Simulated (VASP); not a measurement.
A run of VASP 6.6.1:

File INCAR:

```
SYSTEM = Al16PO23
PREC = Accurate
ENCUT = 520
EDIFF = 1E-6
ISMEAR = -1
SIGMA = 0.01
LREAL = Auto
LASPH = .TRUE.
NELM = 100
ALGO = Fast
ISIF = 2
LWAVE = .FALSE.
LCHARG = .FALSE.
GGA = PE
NBANDS = 122
NELECT = 192.0
```

File KPOINTS:

```
regular mesh
0
G
  3 3 3
  0 0 0
```

POSCAR

```
Al16PO23
1.0
   -4.7605000000     -2.7484759565      4.3318666667
    4.7605000000     -2.7484759565      4.3318666667
    0.0000000000      5.4969519129      4.3318666667
Al P O
16 1 23
Direct
    0.3543624976      0.3494882044      0.3581192171
    0.8565748700      0.8536665226      0.3401443020
    0.8631415651      0.3560352919      0.8526905104
    0.3492478965      0.8475461017      0.8557055649
    0.1463334774      0.1434251300      0.1598556980
    0.6505117956      0.6456375024      0.1418807829
    0.6439647081      0.1368584349      0.6473094896
    0.1524538983      0.6507521035      0.6442944351
    0.6528952988      0.6819535708      0.6253372306
    0.1511156694      0.1410493045      0.6449776338
    0.1471599484      0.6456093929      0.1534764049
    0.6482489801      0.1499338565      0.1409252601
    0.8589506955      0.8488843306      0.8550223662
    0.3180464292      0.3471047012      0.8746627694
    0.3543906071      0.8528400516      0.3465235951
    0.8500661435      0.3517510199      0.3590747399
    0.5825362473      0.4174637527      0.7500000000
    0.0964393315      0.9035606685      0.7500000000
    0.0976352250      0.4018419763      0.2522405464
    0.5981580237      0.9023647750      0.2477594536
    0.7585445746      0.6049742370      0.3927637202
    0.2505624664      0.0929609363      0.4040006272
    0.2365349104      0.6020181494      0.9093936651
    0.7586449217      0.0857574653      0.9077368870
    0.3979818506      0.7634650896      0.5906063349
    0.9142425347      0.2413550783      0.5922631130
    0.9070390637      0.7494375336      0.0959993728
    0.3950257630      0.2414554254      0.1072362798
    0.4062574255      0.5937425745      0.2500000000
    0.9054972376      0.0945027624      0.2500000000
    0.9152619626      0.6063935854      0.7491187594
    0.3936064146      0.0847380374      0.7508812406
    0.2338124294      0.4015909579      0.5949387583
    0.7577876417      0.9082215981      0.5869332151
    0.7604969931      0.4017366267      0.1064556889
    0.2492625600      0.9012428753      0.0997709294
    0.5982633733      0.2395030069      0.3935443111
    0.0987571247      0.7507374400      0.4002290706
    0.0917784019      0.2422123583      0.9130667849
    0.5984090421      0.7661875706      0.9050612417
```

Potentials or basis: VASP PAW PBE potentials, release 64 (Al, P, O).

Command:

```sh
$ cat potpaw_PBE.64/Al/POTCAR potpaw_PBE.64/P/POTCAR potpaw_PBE.64/O/POTCAR > POTCAR
$ mpirun -np 1 vasp_std > vasp.out
```

Hardware: 1 thread of Intel(R) Xeon(R) 6975P-C (Granite Rapids) (shared host).

Task: How long does it take, and how much memory?

Result: Run time: 4.7 min on 1 thread of Intel(R) Xeon(R) 6975P-C (Granite Rapids) (shared host), peak memory 0.54 GiB. Counts: scf iterations 17, k points 10.
